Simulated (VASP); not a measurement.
A run of VASP 6.6.1:

File INCAR:

```
SYSTEM = Zr2CN
PREC = Accurate
ENCUT = 520
EDIFF = 1E-7
ISMEAR = -1
SIGMA = 0.05
LREAL = .FALSE.
LASPH = .TRUE.
NELM = 80
ALGO = Normal
ISIF = 2
LWAVE = .FALSE.
LCHARG = .FALSE.
GGA = PE
NBANDS = 24
```

KPOINTS

```
regular mesh
0
G
  9 9 9
  0 0 0
```

File POSCAR:

```
Zr2CN
1.0
    1.6449827980      0.9497312612      5.3726182906
   -1.6449827980      0.9497312612      5.3726182906
    0.0000000000     -1.8994625224      5.3726182906
Zr N C
2 1 1
Direct
    0.2688610000      0.2418570000      0.2483910000
    0.7384120000      0.7651300000      0.7474790000
    0.4985140000      0.5107890000      0.4936550000
    0.0035350000     -0.0054750000      0.0103570000
```

Potentials or basis: VASP PAW PBE potentials, release 64 (Zr_sv, N, C).

Launch:

```sh
$ cat potpaw_PBE.64/Zr_sv/POTCAR potpaw_PBE.64/N/POTCAR potpaw_PBE.64/C/POTCAR > POTCAR
$ mpirun -np 1 vasp_std > vasp.out
```

Hardware: 1 thread of AMD EPYC 9R45 96-Core Processor (Zen 5), with other jobs on the host.

Question: Estimate the wall time of this run.

Answer: Wall time 9.7 min on 1 thread of AMD EPYC 9R45 96-Core Processor (Zen 5), on a shared host, peak memory 0.54 GiB. Counts: scf iterations 14, k points 365.
